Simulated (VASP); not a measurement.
# B2Ru (Pmmn) in VASP: further runs

Runs on B2Ru. Level: PBEsol. Tasks: single point.

All numbers are computed with VASP 6.6.1; they aren't measurements. Logs are shortened: lines on timing, memory, paths and dates and some standing lists are left out, and cuts for length are marked.

**1. Starting point**

The structure is orthorhombic, space group Pmmn (No. 59). The conventional cell has a = 2.939 Å, b = 4.766 Å, c = 4.150 Å, α = 90.00°, β = 90.00°, γ = 90.00°. Around B (site symmetry m) lie 3 B at 1.82 to 1.95 Å. Ru (site symmetry mm2) is surrounded by 8 B at 2.22 to 2.31 Å.

**2. Single point, PBEsol**

Input file INCAR:

```
ALGO = Normal
EDIFF = 1E-7
ENCUT = 520
GGA = PS
ISIF = 2
ISMEAR = 1
LASPH = True
LCHARG = False
LREAL = False
LWAVE = False
NBANDS = 29
NELM = 100
PREC = Accurate
SIGMA = 0.1
```

Input file KPOINTS:

```
k-points
0
Gamma
  8 5 6
```

Input file POSCAR:

```
B2Ru
1.0
    2.9394486523      0.0000000000      0.0000000000
    0.0000000000      4.7657029634      0.0000000000
    0.0000000000      0.0000000000      4.1501116226
B Ru
4 2
Direct
    0.0000000000      0.8090000000      0.3610000000
    0.0000000000      0.1910000000      0.3610000000
    0.5000000000      0.3090000000      0.6390000000
    0.5000000000      0.6910000000      0.6390000000
    0.0000000000      0.0000000000      0.8492000000
    0.5000000000      0.5000000000      0.1508000000
```

Potentials or basis: VASP PAW PBE potentials, release 64 (B, Ru_pv).

On the command line:

```console
cat potpaw_PBE.64/B/POTCAR potpaw_PBE.64/Ru_pv/POTCAR > POTCAR
mpirun -np 1 vasp_std > vasp.out
```

OUTCAR:

```text
EDIFF = 1E-7
   ENCUT = 520
   GGA = PS
   ISIF = 2
   ISMEAR = 1
   LASPH = True
   LREAL = False
   NELM = 100
   PREC = Accurate

 ion  position               nearest neighbor table
   1  0.000  0.809  0.361-   2 1.82   4 1.95   4 1.95   5 2.22   6 2.26   6 2.26   5 2.31
   2  0.000  0.191  0.361-   1 1.82   3 1.95   3 1.95   5 2.22   6 2.26   6 2.26   5 2.31
   3  0.500  0.309  0.639-   4 1.82   2 1.95   2 1.95   6 2.22   5 2.26   5 2.26   6 2.31
   4  0.500  0.691  0.639-   3 1.82   1 1.95   1 1.95   6 2.22   5 2.26   5 2.26   6 2.31
   5  0.000  0.000  0.849-   1 2.22   2 2.22   3 2.26   4 2.26   3 2.26   4 2.26   1 2.31   2 2.31
                             6 3.07   6 3.07   6 3.07   6 3.07
   6  0.500  0.500  0.151-   3 2.22   4 2.22   1 2.26   2 2.26   1 2.26   2 2.26   3 2.31   4 2.31
                             5 3.07   5 3.07   5 3.07   5 3.07

  LATTYP: Found a simple orthorhombic cell.
 ALAT       =     2.9394486523
 B/A-ratio  =     1.4118673648
 C/A-ratio  =     1.6212914485

  Lattice vectors:

 A1 = (  -2.9394486523,   0.0000000000,   0.0000000000)
 A2 = (   0.0000000000,   0.0000000000,   4.1501116226)
 A3 = (   0.0000000000,   4.7657029634,   0.0000000000)

Analysis of symmetry for initial positions (statically):
=====================================================================
 Subroutine PRICEL returns:
 Original cell was already a primitive cell.

 Routine SETGRP: Setting up the symmetry group for a
 simple orthorhombic supercell.

 Subroutine GETGRP returns: Found  8 space group operations
 (whereof  4 operations were pure point group operations)
 out of a pool of  8 trial point group operations.

The static configuration has the point symmetry C_2v.
 The point group associated with its full space group is D_2h.

Analysis of symmetry for dynamics (positions and initial velocities):
=====================================================================
 Subroutine PRICEL returns:
 Original cell was already a primitive cell.

 Routine SETGRP: Setting up the symmetry group for a
 simple orthorhombic supercell.

 Subroutine GETGRP returns: Found  8 space group operations
 (whereof  4 operations were pure point group operations)
 out of a pool of  8 trial point group operations.

The dynamic configuration has the point symmetry C_2v.
 The point group associated with its full space group is D_2h.

 Subroutine INISYM returns: Found  8 space group operations
 (whereof  4 operations are pure point group operations),
 and found     1 'primitive' translations

----------------------------------------------------------------------------------------

                                     Primitive cell

  volume of cell :      58.1370

  direct lattice vectors                    reciprocal lattice vectors
     2.939448652  0.000000000  0.000000000     0.340199853  0.000000000  0.000000000
     0.000000000  4.765702963  0.000000000     0.000000000  0.209832633  0.000000000
     0.000000000  0.000000000  4.150111623     0.000000000  0.000000000  0.240957374

  length of vectors
     2.939448652  4.765702963  4.150111623     0.340199853  0.209832633  0.240957374

  position of ions in fractional coordinates (direct lattice)
     0.000000000  0.809000000  0.361000000
     0.000000000  0.191000000  0.361000000
     0.500000000  0.309000000  0.639000000
     0.500000000  0.691000000  0.639000000
     0.000000000  0.000000000  0.849200000
     0.500000000  0.500000000  0.150800000

  ion indices of the primitive-cell ions
   primitive index   ion index
                 1           1
                 2           2
                 3           3
                 4           4
                 5           5
                 6           6

----------------------------------------------------------------------------------------

 KPOINTS: k-points

Automatic generation of k-mesh.
 Grid dimensions read from file:
 generate k-points for:    8    5    6

 Generating k-lattice:

  Cartesian coordinates                     Fractional coordinates (reciprocal lattice)
     0.042524982  0.000000000  0.000000000     0.125000000  0.000000000  0.000000000
     0.000000000  0.041966527  0.000000000     0.000000000  0.200000000  0.000000000
     0.000000000  0.000000000  0.040159562     0.000000000  0.000000000  0.166666667

  Length of vectors
     0.042524982  0.041966527  0.040159562

  Shift w.r.t. Gamma in fractional coordinates (k-lattice)
     0.000000000  0.000000000  0.000000000

 Subroutine IBZKPT returns following result:
 ===========================================

 Found     60 irreducible k-points:

 Following reciprocal coordinates:
            Coordinates               Weight
  0.000000  0.000000  0.000000      1.000000
  0.125000  0.000000  0.000000      2.000000
  0.250000  0.000000  0.000000      2.000000
  0.375000  0.000000  0.000000      2.000000
  0.500000  0.000000  0.000000      1.000000
  0.000000  0.200000  0.000000      2.000000
[... 16 lines left out ...]
  0.250000  0.200000  0.166667      8.000000
  0.375000  0.200000  0.166667      8.000000
 [... further k-points ...]
   k-points           NKPTS =     60   k-points in BZ     NKDIM =     60   number of bands    NBANDS=     29
   number of dos      NEDOS =    301   number of ions     NIONS =      6
   total plane-waves  NPLWV =  27648
   dimension x,y,z NGX =    24 NGY =   36 NGZ =   32
   dimension x,y,z NGXF=    48 NGYF=   72 NGZF=   64
   ions per type =               4   2
   NGX,Y,Z   is equivalent  to a cutoff of  13.57, 12.56, 12.82 a.u.
   NGXF,Y,Z  is equivalent  to a cutoff of  27.15, 25.12, 25.64 a.u.
 SYSTEM =  unknown system
   PREC   = accura    normal or accurate (medium, high low for compatibility)
   ISTART =      0    job   : 0-new  1-cont  2-samecut
   ICHARG =      2    charge: 1-file 2-atom 10-const
   ISPIN  =      1    spin polarized calculation?
   LNONCOLLINEAR =      F non collinear calculations
   LSORBIT =      F    spin-orbit coupling
   LASPH  =      T    aspherical Exc in radial PAW
   ENCUT  =  520.0 eV  38.22 Ry    6.18 a.u.   5.47  8.86  7.72*2*pi/ulx,y,z
   NELM   =    100;   NELMIN=  2; NELMDL= -5     # of ELM steps
   EDIFF  = 0.1E-06   stopping-criterion for ELM
   LREAL  =      F    real-space projection
   EDIFFG = 0.1E-05   stopping-criterion for IOM
   NSW    =      0    number of steps for IOM
   IBRION =     -1    ionic relax: 0-MD 1-quasi-New 2-CG
   NFREE  =      0    steps in history (QN), initial steepest desc. (CG)
   ISIF   =      2    stress and relaxation
   ISYM   =      2    0-nonsym 1-usesym 2-fastsym
   POTIM  = 0.5000    time-step for ionic-motion
   TEBEG  =    0.0;   TEEND  =   0.0 temperature during run
   PSTRESS=    0.0 pullay stress
   NELECT =      40.0000    total number of electrons
   NUPDOWN=      -1.0000    fix difference up-down
   EMIN   =  10.00;   EMAX   =-10.00  energy-range for DOS
   EFERMI =   0.00;   METHOD = LEGACY
   ISMEAR =     1;   SIGMA  =   0.10  broadening in eV -4-tet -1-fermi 0-gaus
   EFERMI_NEDOS =   21; number of points for ismear=-14 and -15
   IALGO  =     38    algorithm
   IMIX   =      4    mixing-type and parameters
     AMIX     =   0.40;   BMIX     =  1.00
     AMIX_MAG =   1.60;   BMIX_MAG =  1.00
  volume/ion in A,a.u.               =       9.69        65.39
  Fermi-wavevector in a.u.,A,eV,Ry     =   1.445253  2.731133 28.419263  2.088757
  Thomas-Fermi vector in A             =   2.563456
   LORBIT       =      0    0 simple, 1 ext, 2 COOP (PROOUT), +10 PAW based schemes
   GGA     = PS    functional components
   LHFCALC =     F    Hartree Fock is set to
   AEXX    =    0.0000 exact exchange contribution
   IVDW    =     0    specifies the selected vdW correction
   LEPSILON=     F    determine dielectric tensor
   LRPA    =     F    only Hartree local field effects (RPA)
 non-spin polarized calculation
 Methfessel and Paxton  Order N= 1 SIGMA  =   0.10
  energy-cutoff  :      520.00
  volume of cell :       58.14
 maximum number of plane-waves:      1596
 NGX is ok and might be reduce to    24
   NGX = 11   NGY = 17   NGZ = 15

 number of electron      39.9999998 magnetization

 Free energy of the ion-electron system (eV)
  ---------------------------------------------------
  ext. energy  EPLUGINS =         0.00000000
  ---------------------------------------------------
  free energy    TOTEN  =       -49.97983430 eV

  energy without entropy =      -49.97921732  energy(sigma->0) =      -49.97962864

 E-fermi :   9.4066     XC(G=0): -12.8581

 val. band max:        9.4025598186   @ k =   0.1250   0.0000   0.3333
 cond. band min:       9.4202820660   @ k =   0.0000   0.0000   0.0000
 fundamental gap:      0.0177222474
 Fermi energy:         9.4065517625

 k-point     1 :       0.0000    0.0000    0.0000
  band No.  band energies     occupation
      1     -34.2498      2.00000
      2     -34.2207      2.00000
      3     -33.9933      2.00000
      4     -33.8175      2.00000
      5     -33.7665      2.00000
      6     -33.7174      2.00000
[... 21 lines left out ...]
     28      16.3471      0.00000
     29      16.7102      0.00000

 k-point     2 :       0.1250    0.0000    0.0000
  band No.  band energies     occupation
      1     -34.2455      2.00000
      2     -34.2188      2.00000
      3     -33.9828      2.00000
      4     -33.8204      2.00000
      5     -33.7989      2.00000
      6     -33.7540      2.00000
[... 21 lines left out ...]
     28      16.4044      0.00000
     29      17.2482      0.00000

 k-point     3 :       0.2500    0.0000    0.0000
  band No.  band energies     occupation
      1     -34.2349      2.00000
      2     -34.2152      2.00000
      3     -33.9547      2.00000
      4     -33.8752      2.00000
      5     -33.8420      2.00000
      6     -33.8302      2.00000
[... 21 lines left out ...]
     28      16.1119      0.00000
     29      17.9360      0.00000

 k-point     4 :       0.3750    0.0000    0.0000
  band No.  band energies     occupation
      1     -34.2235      2.00000
      2     -34.2134      2.00000
      3     -33.9479      2.00000
      4     -33.9308      2.00000
      5     -33.9169      2.00000
      6     -33.8495      2.00000
[... 21 lines left out ...]
     28      16.1316      0.00000
     29      16.6034      0.00000

 k-point     5 :       0.5000    0.0000    0.0000
  band No.  band energies     occupation
      1     -34.2161      2.00000
      2     -34.2161      2.00000
      3     -33.9722      2.00000
      4     -33.9722      2.00000
      5     -33.8794      2.00000
      6     -33.8794      2.00000
[... 21 lines left out ...]
     28      15.4203      0.00000
     29      17.4758      0.00000
[... 510 lines left out ...]
     28      16.2098      0.00000
     29      16.8103      0.00000

 k-point    22 :       0.1250    0.2000    0.1667
  band No.  band energies     occupation
      1     -34.2449      2.00000
      2     -34.2265      2.00000
      3     -33.9652      2.00000
      4     -33.8376      2.00000
      5     -33.7930      2.00000
      6     -33.7562      2.00000
[... 21 lines left out ...]
     28      16.8382      0.00000
     29      17.3949      0.00000

 k-point    23 :       0.2500    0.2000    0.1667
  band No.  band energies     occupation
      1     -34.2342      2.00000
      2     -34.2201      2.00000
      3     -33.9503      2.00000
      4     -33.8688      2.00000
      5     -33.8628      2.00000
      6     -33.8186      2.00000
[... 21 lines left out ...]
     28      16.8598      0.00000
     29      17.4146      0.00000

 k-point    24 :       0.3750    0.2000    0.1667
  band No.  band energies     occupation
      1     -34.2228      2.00000
      2     -34.2153      2.00000
      3     -33.9676      2.00000
      4     -33.9452      2.00000
      5     -33.8894      2.00000
      6     -33.8440      2.00000
[... 21 lines left out ...]
     28      16.4488      0.00000
     29      16.6360      0.00000

 [... further k-points ...]
[... 5 lines left out ...]
  --------------------------------------------------------------------------------------
  -------------------------------------------------------------------------------------
  Total       -8.1194355     -8.1923201    -10.1002603      0.0000000      0.0000000      0.0000000
  in kB     -223.7606896   -225.7692907   -278.3495500      0.0000000      0.0000000      0.0000000
  external PRESSURE =    -242.6265101 kB  Pullay stress =       0.0000000 kB

 VOLUME and BASIS-vectors are now :
 -----------------------------------------------------------------------------
  energy-cutoff  :      520.00
  volume of cell :       58.14
      direct lattice vectors                 reciprocal lattice vectors
     2.939448652  0.000000000  0.000000000     0.340199853  0.000000000  0.000000000
     0.000000000  4.765702963  0.000000000     0.000000000  0.209832633  0.000000000
     0.000000000  0.000000000  4.150111623     0.000000000  0.000000000  0.240957374

 POSITION                                       TOTAL-FORCE (eV/Angst)
 -----------------------------------------------------------------------------------
      0.00000      3.85545      1.49819         0.000000     -0.438017      0.115369
      0.00000      0.91025      1.49819         0.000000      0.438017      0.115369
      1.46972      1.47260      2.65192        -0.000000     -0.438017     -0.115369
      1.46972      3.29310      2.65192        -0.000000      0.438017     -0.115369
      0.00000      0.00000      3.52427         0.000000      0.000000     -0.827883
      1.46972      2.38285      0.62584         0.000000      0.000000      0.827883
 -----------------------------------------------------------------------------------
    total drift:                                0.000000      0.000000      0.000000

  FREE ENERGIE OF THE ION-ELECTRON SYSTEM (eV)
  ---------------------------------------------------
  free  energy   TOTEN  =       -49.9798342997 eV

  energy  without entropy=      -49.9792173174  energy(sigma->0) =      -49.97962864
```

It took 82 s on 1 thread of Intel Xeon Platinum 8259CL at 2.50GHz (Skylake/Cascade Lake), shared host; peak memory 0.22 GiB.

Results:

```
Free energy            : -49.9798 eV
Pressure               : -24.3 GPa
Largest force          : 0.828 eV/Å
Band gap on the k mesh : none (metal or under the smearing width)
```

Forces in eV/Å, atoms in the order of the input:
```
B    0.000 -0.438  0.115
B    0.000  0.438  0.115
B    0.000 -0.438 -0.115
B    0.000  0.438 -0.115
Ru   0.000  0.000 -0.828
Ru   0.000  0.000  0.828
```

Stress tensor (GPa, compression positive):
```
-22.38   0.00   0.00
  0.00 -22.58   0.00
  0.00   0.00 -27.83
```

Caveat: so large a pressure means that the cell lies far from this level's equilibrium, or that cutoff or potentials fall short; the potentials were made for another functional, which shifts forces and pressure.

(Continued in part 2 of 2.)
